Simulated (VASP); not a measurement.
A run of VASP 6.6.1:

The input INCAR:

```
SYSTEM = ZnNi
  PREC = Accurate
  ENCUT = 500
  EDIFF = 1E-6
  ISMEAR = 0
  SIGMA = 0.01
  LREAL = .False.
  LASPH = .True.
  NELM = 150
  ALGO = Normal
  ISIF = 2
  LWAVE = .False.
  LCHARG = .False.
  ISPIN = 2
  MAGMOM = 0 0 1 -1
  LORBIT = 11
  LMAXMIX = 4
  LDAU = .True.
  LDAUTYPE = 2
  LDAUL = -1 2
  LDAUU = 0 2
  LDAUJ = 0 1
  LDAUPRINT = 1
  GGA = RP
  IVDW = 12
  LHYPERFINE = .True.
```

KPOINTS

```
Automatic mesh
0
Gamma
  9 9 5
  0 0 0
```

File POSCAR:

```
ZnNi
1.0
    2.9083000000      0.0000000000      0.0000000000
    0.0000000000      2.9083000000      0.0000000000
    0.0000000000      0.0000000000      5.8166000000
Zn Ni
2 2
Direct
    0.5000000000      0.5000000000      0.2500000000
    0.5000000000      0.5000000000      0.7500000000
    0.0000000000      0.0000000000      0.0000000000
    0.0000000000      0.0000000000      0.5000000000
```

Potentials or basis: VASP PAW PBE potentials, release 64 (Zn, Ni).

The run is started by

```bash
$ cat potpaw_PBE.64/Zn/POTCAR potpaw_PBE.64/Ni/POTCAR > POTCAR
$ mpirun -np 1 vasp_std > vasp.out
```

Hardware: 1 thread of Intel(R) Xeon(R) Platinum 8259CL CPU @ 2.50GHz (Skylake/Cascade Lake) (shared host).

Problem. How long does it take, and how much memory?

Solution. Run time: 3 min on 1 thread of Intel(R) Xeon(R) Platinum 8259CL CPU @ 2.50GHz (Skylake/Cascade Lake), on a shared host, peak memory 0.24 GiB. Counts: scf iterations 17, k points 45.
